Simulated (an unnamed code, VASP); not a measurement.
# ZrB2: VASP beside the unnamed code

One calculation is typed for both programs; each brings its own data sets. How far apart do they land? The structure shown comes from an earlier run, which isn't shown and may have moved the atoms alone.

Calculated with the unnamed code; plane waves, with VASP 6.6.1 beside it; PBE.

## Step 1: Starting point

Symmetry: P6/mmm, No. 191, hexagonal system. Conventional cell: a = 3.171 Å, b = 3.171 Å, c = 3.542 Å, α = 90.00°, β = 90.00°, γ = 120.00°. Nearest to Zr lie 12 B at 2.55 Å. B has 3 B at 1.83 Å and 6 Zr at 2.55 Å nearest. Farther neighbours are not listed.

## Step 2: unnamed code: elastic constants, PBE

The unnamed code runs on its default PAW (the set named soft_2) files.

Elastic constants are differences of stresses under small strains, so they test the stress and the mesh.

Contents of input.yaml:

```yaml
crystal:
  lattice:
    - [3.1711659774, 0.0, 0.0]
    - [-1.5855829887, 2.746310296, 0.0]
    - [0.0, 0.0, 3.5422975718]
  atoms:
    - { symbol: Zr, position: [0.0, 0.0, 0.0] }
    - { symbol: B, position: [0.3333333333, 0.6666666667, 0.5] }
    - { symbol: B, position: [0.6666666667, 0.3333333333, 0.5] }
kpoints:
  mp_grid: { grid: [15, 15, 12] }
hamiltonian:
  xc: pbe
scf:
  occupations: { method: gaussian, width: 0.1 }
output:
  forces: true
  stress: true
  eigenvalues: true
elastic:
  mode: relaxed_ion
  stencil: two_point
```

Command:

```sh
$ dft run input.yaml --threads 2 --pin off --max-ram 8192MiB --backend cpu --events-out ev --progress --plain --runs-dir out
```

Numbers of over 12 decimals in the logs are rounded to 6 here.

Output:

```text
Engine: dft, x86_64-unknown-linux-gnu
Pseudopotentials: kind: paw
Pseudopotential: Zr, paw, valence charge 12, recommended cutoff 420 eV (normal), Zr.paw
Pseudopotential: B, paw, valence charge 3, recommended cutoff 420 eV (normal), B.paw
Functional definition: PBE
  parameter kappa = 0.804
  parameter beta = 0.066725
  exchange = pbe_x(kappa = kappa, mu = beta*pi^2/3)
  correlation = pbe_c(beta = beta)
Crystal: 3 atoms, lattice volume = 30.850 Å³
Basis set: ecut = 420 eV, 575 PW (Γ), exchange–correlation on 48×48×48 points (8 copies of the dense FFT grid, shifted against one another)
Bands: 13, of which v1, the nominal top of the filled ones, is band 9 counted from 1 (8 counted from 0)
Symmetry: 24 space group operations
Space group: P6/mmm (ITA 191), of the structure as read, at distance tolerance 3.1e-5 Å
k-points: 189 of 2700
Non-local potential: Zr, projectors of the file, l = 0: 3, l = 1: 2, l = 2: 2, l = 3: 2
Non-local potential: B, projectors of the file, l = 0: 2, l = 1: 2, l = 2: 1
PAW form: soft (Blöchl's): semilocal exchange-correlation on the pseudo side does not see the compensation charge
PAW one-centre angular grid: Zr, 590 points (default); XC on 64 Gauss nodes
PAW one-centre angular grid: B, 110 points (default); XC on 64 Gauss nodes
Initial density: superposition of atomic densities (neutral atoms: chi_scale 0, normalization atom), corrected by the library's trained network
Initial wavefunctions: pseudopotential atomic-orbital guess
Functional: x = pbe(κ = 0.804, μ = 0.219515), c = pbe(β = 0.066725)
SCF iter   1: F=—  HF=-4498.722209 eV  |F-HF|=—  |Δ(HF+E_count)|=         —  Δρ=1.53e-3  dr2=6.28e-4  ethr=1.77e-3  ⟨swp⟩=4.8  Hψ=11906  notcnv=0
preconditioner: auto → none  [metal: Δε(μ)=0.028 eV  Ē_g=8.818 eV  σ=0.100 eV  W_gap=0.16  n_scr=8 (ndim 8)  ℏωp=21.1 eV  f_vac=0.000  D(μ)=0.22/eV (n_scr^D=0)  sad-step TF]
SCF iter   2: F=—  HF=-4498.722189 eV  |F-HF|=—  |Δ(HF+E_count)|=   2.00e-5  Δρ=9.29e-4  dr2=3.37e-4  ethr=3.49e-6  ⟨swp⟩=2.2  Hψ=5353  notcnv=0
SCF iter   3: F=—  HF=-4498.722170 eV  |F-HF|=—  |Δ(HF+E_count)|=   1.86e-5  Δρ=3.96e-4  dr2=4.30e-5  ethr=1.87e-6  ⟨swp⟩=2.0  Hψ=3412  notcnv=0
SCF iter   4: F=—  HF=-4498.722170 eV  |F-HF|=—  |Δ(HF+E_count)|=   6.58e-7  Δρ=1.25e-4  dr2=2.87e-6  ethr=2.39e-7  ⟨swp⟩=2.9  Hψ=4148  notcnv=0
SCF iter   5: F=—  HF=-4498.722170 eV  |F-HF|=—  |Δ(HF+E_count)|=   6.00e-9  Δρ=7.72e-5  dr2=1.31e-6  ethr=1.59e-8  ⟨swp⟩=2.0  Hψ=4158  notcnv=0
SCF iter   6: F=—  HF=-4498.722169 eV  |F-HF|=—  |Δ(HF+E_count)|=   3.98e-7  Δρ=2.90e-5  dr2=1.80e-7  ethr=7.26e-9  ⟨swp⟩=2.7  Hψ=4096  notcnv=0
SCF iter   7: F=—  HF=-4498.722169 eV  |F-HF|=—  |Δ(HF+E_count)|=   6.60e-8  Δρ=8.29e-6  dr2=1.36e-8  ethr=9.98e-10  ⟨swp⟩=2.3  Hψ=4052  notcnv=0
SCF iter   8: F=—  HF=-4498.722169 eV  |F-HF|=—  |Δ(HF+E_count)|=   5.34e-9  Δρ=1.06e-6  dr2=2.12e-10  ethr=7.56e-11  ⟨swp⟩=2.0  Hψ=4088  notcnv=0
SCF iter   9: F=—  HF=-4498.722169 eV  |F-HF|=—  |Δ(HF+E_count)|=  9.09e-11  Δρ=8.16e-8  dr2=1.27e-12  ethr=1.18e-12  ⟨swp⟩=2.0  Hψ=4134  notcnv=0
SCF iter  10: F=-4498.722169 eV  HF=-4498.722169 eV  |F-HF|=0.00e0  |Δ(HF+E_count)|=    0.00e0  Δρ=2.74e-9  dr2=1.20e-15  ethr=1.00e-12  ⟨swp⟩=2.7  Hψ=9578  notcnv=0
SCF 1 converged in 10 iterations: F = -4498.722169 eV  dr2 = 1.20e-15
  greatest PAW one-centre occupation: 0.996 electrons in one spin orbital (limit 2), on the Zr atom at site 0 (counted from 0), in its partial waves of l = 0
Crystal: 3 atoms, lattice volume = 30.788 Å³
Basis set: ecut = 420 eV, 571 PW (Γ), exchange–correlation on 48×48×48 points (8 copies of the dense FFT grid, shifted against one another)
Symmetry: 8 space group operations
k-points: 448 of 2700
Initial density: handed on by an earlier stage of this run
Initial wavefunctions: pseudopotential atomic-orbital guess (no wavefunctions were taken with the density)
[...]
preconditioner: auto → none  [metal: Δε(μ)=0.011 eV  Ē_g=8.852 eV  σ=0.100 eV  W_gap=0.06  n_scr=8 (ndim 8)  ℏωp=21.2 eV  f_vac=0.000  D(μ)=0.22/eV (n_scr^D=0)]
[...]
SCF 12 converged in 9 iterations: F = -4498.722070 eV  dr2 = 1.02e-16
[...]
SCF 13 converged in 7 iterations: F = -4498.722070 eV  dr2 = 1.82e-14
relax step   1: F+E_penalty+E_count = -4498.72206957 eV  Δ(F+E_penalty+E_count) = +0.000e0 eV  max|allowed force component| = 2.907e-5 eV/Å  Δτ_max = 0.0000 Å  (7 SCF iters, accepted)
[...]
SCF iter   4: F=—  HF=-4498.722070 eV  |F-HF|=—  |Δ(HF+E_count)|=    0.00e0  Δρ=8.50e-8  dr2=5.06e-13  ethr=6.72e-15 (applied; sched 1.00e-12)  ⟨swp⟩=1.0  Hψ=9464  notcnv=0
iter 5 did not close the SCF: its close was put off for the readings that it lacked (scf_convergence_deferred on its scf_iter line)
SCF iter   5: F=-4498.722070 eV  HF=-4498.722070 eV  |F-HF|=0.00e0  |Δ(HF+E_count)|=  9.09e-13  Δρ=5.04e-9  dr2=2.64e-15  ethr=2.81e-15 (applied; sched 1.00e-12)  ⟨swp⟩=2.1  Hψ=14798  notcnv=0
iter 6 did not close the SCF: its close was put off for the readings that it lacked (scf_convergence_deferred on its scf_iter line)
SCF iter   6: F=-4498.722070 eV  HF=-4498.722070 eV  |F-HF|=1.82e-12  |Δ(HF+E_count)|=    0.00e0  Δρ=7.00e-9  dr2=3.50e-15  ethr=5.56e-16 (applied; sched 1.00e-12)  ⟨swp⟩=1.0  Hψ=9464  notcnv=0
iter 7 did not close the SCF: its close was put off for the readings that it lacked (scf_convergence_deferred on its scf_iter line)
SCF iter   7: F=-4498.722070 eV  HF=-4498.722070 eV  |F-HF|=9.09e-13  |Δ(HF+E_count)|=    0.00e0  Δρ=4.08e-9  dr2=1.18e-15  ethr=5.56e-16 (applied; sched 1.00e-12)  ⟨swp⟩=1.0  Hψ=9464  notcnv=0
iter 8 did not close the SCF: its close was put off for the readings that it lacked (scf_convergence_deferred on its scf_iter line)
SCF iter   8: F=-4498.722070 eV  HF=-4498.722070 eV  |F-HF|=9.09e-13  |Δ(HF+E_count)|=  9.09e-13  Δρ=2.17e-9  dr2=3.29e-16  ethr=5.56e-16 (applied; sched 1.00e-12)  ⟨swp⟩=1.0  Hψ=9464  notcnv=0
SCF iter   9: F=-4498.722070 eV  HF=-4498.722070 eV  |F-HF|=9.09e-13  |Δ(HF+E_count)|=  9.09e-13  Δρ=1.33e-9  dr2=1.23e-16  ethr=1.00e-12  ⟨swp⟩=1.0  Hψ=21840  notcnv=0
SCF 14 converged in 9 iterations: F = -4498.722070 eV  dr2 = 1.23e-16
SCF converged after 10 iterations
Free energy (F): -4498.722169 eV
Harris-Foulkes:  -4498.722169 eV  (|F-HF|=0.00e0)
Internal energy: -4498.721063 eV  (E = F + TS)
E sigma→0 (E₀):  -4498.721616 eV
Entropy (-TS):   -0.001106 eV (-0.369 meV/atom)
Fermi energy:    15.733472 eV
--- Per-component energies (eV) ---
  E_band       = -26.266261
  E_kinetic    = 434.891321
  E_local      = -558.253954  (includes V_loc(G=0)·N_el)
  E_nonlocal   = 100.552554
  E_hartree    = 176.518754
  E_xc         = -228.861795
  E_vxc        = -271.226470  (∫ρ·V_xc dr)
  E_paw        = -3110.878413  (= ΣΔE_a)
  E_vpaw       = -85.267236  (= ΣTr[D̂ρ^β])
  E_aug_tail   = 0.000016  (compensation charges beyond the density's cutoff)
  E_ewald      = -1312.689547
  E_smearing   = -0.001106  (= −TS)
  E_closure    = -0.000000  (closes the sum)
  Σ components = -4498.722169   (vs F -4498.722169, Δ=0.00e0)
--- Forces (eV/Å), atoms counted from 1 ---
  atom   1  Zr    -0.00000000    -0.00000000     0.00000000
  atom   2  B      0.00000000    -0.00000000    -0.00000000
  atom   3  B      0.00000000     0.00000000     0.00000000
  max |Σ_I F_I| component: 1.11e-16 eV/Å
--- Stress (GPa, compression-positive) ---
       -0.025193       0.000000      -0.000000
        0.000000      -0.025193      -0.000000
       -0.000000      -0.000000       0.001581
  P = ⅓ Tr σ = -0.0163 GPa (-0.163 kbar)
--- Band table (eV; the first three rows and the last of 189) ---
  k-point 0: bands = [... 5 lower, 13.1307, 13.1307, 13.1573, 13.3727, 19.1215, 19.1215, 19.8782, 19.8782]
  k-point 1: bands = [... 5 lower, 12.3723, 13.1956, 13.1956, 14.1238, 18.5849, 18.5849, 19.6661, 19.6661]
  k-point 2: bands = [... 5 lower, 11.4586, 13.3876, 13.3876, 14.9589, 17.7605, 17.7605, 19.1039, 19.1039]
  k-point 188: bands = [... 5 lower, 7.0085, 10.8074, 13.0691, 13.0691, 19.7864, 21.7144, 21.7144, 22.2636]
--- Elastic constants: 3 strain directions × 2 members + reference (group order 24) ---
  dense FFT box of the reference and of every strained cell: 24×24×24
  strains applied: 11, 33, 23; error gains: componentwise 1.00 (the most a stress slope's error grows in a printed constant), spectral 1.41 (1 for all six strains in a standard setting)
  C = ∂σ_k/∂η_j (tension-positive GPa; Voigt order 11 22 33 23 13 12):
       564.086     54.225    120.488      0.000     -0.000     -0.000
        54.225    564.086    120.488      0.000      0.000     -0.000
       120.507    120.507    431.425      0.000     -0.000     -0.000
         0.000     -0.000      0.000    253.204     -0.000      0.000
        -0.000      0.000     -0.000      0.000    253.204      0.000
         0.000     -0.000      0.000      0.000      0.000    254.930
  reference stress σ⁰ (GPa):      0.025      0.025     -0.002      0.000      0.000     -0.000
  C* (energy form; C + prestress term) asymmetry max|C*_kj − C*_jk| = 7.844e-3 GPa — a small one proves nothing (zero by symmetry where the batch's group is 432, −43m or m−3m); a large one is finite-difference/SCF noise where every solve meets its electron count
  moduli (Voigt/Reuss/Hill, GPa): K = 238.89/237.91/238.40   G = 236.56/229.63/233.10   E = 527.40   ν = 0.131
  mechanically stable: yes (min eigenvalue of sym C = 253.20 GPa)
  strain η (Voigt 11):  stress-route row diagonal C_11 = 564.09 GPa, energy-path curvature d²(F+E_count+ΔE)/dδ²/Ω₀ = 563.95 GPa
         δ    σ_11 (GPa)             F (eV)   n_scf  n_hpsi   n_pw
    -2.000e-3      -1.1100       -4498.7219668      11  118243    622   relax 3 steps, max|allowed force component| 8.07e-7 eV/Å
     2.000e-3       1.1463       -4498.7219376      11  118450    622   relax 2 steps, max|allowed force component| 2.20e-5 eV/Å
  strain η (Voigt 33):  stress-route row diagonal C_33 = 431.43 GPa, energy-path curvature d²(F+E_count+ΔE)/dδ²/Ω₀ = 431.36 GPa
         δ    σ_33 (GPa)             F (eV)   n_scf  n_hpsi   n_pw
    -2.000e-3      -0.8693       -4498.7220089       6   40742    622   relax 0 steps, max|allowed force component| 1.97e-16 eV/Å
     2.000e-3       0.8564       -4498.7219896       5   38635    622   relax 0 steps, max|allowed force component| 1.97e-16 eV/Å
  strain η (Voigt 23):  stress-route row diagonal C_44 = 253.20 GPa, energy-path curvature d²(F+E_count+ΔE)/dδ²/Ω₀ = 253.14 GPa
         δ    σ_23 (GPa)             F (eV)   n_scf  n_hpsi   n_pw
    -2.000e-3      -0.5064       -4498.7220696       9  176111    622   relax 1 steps, max|allowed force component| 2.91e-5 eV/Å
     2.000e-3       0.5064       -4498.7220696       9  176136    622   relax 1 steps, max|allowed force component| 2.91e-5 eV/Å
```

Wall time 85 s (2 threads of Intel Xeon at 2.60GHz (Ice Lake), shared host).

The column dr2 measures how far the density is from self-consistency, as an energy; F and HF (Harris–Foulkes) agree once it is small.

[end of part 1 of 2]

[Lines on the potential files, build, host, timing and source positions are cut from VASP's logs without a mark.]

[Logs are printed without paths, hosts, clocks, repeated set-up lines and the standing remarks that a program may print on its own settings, such as how far it seeks lower states.]

[Hosts, paths, dates, database ids (printed as entryN), source tags and the programs' standing remarks are cut or masked in the printed files.]

[VASP runs that did not converge can be left out without a line of their own.]
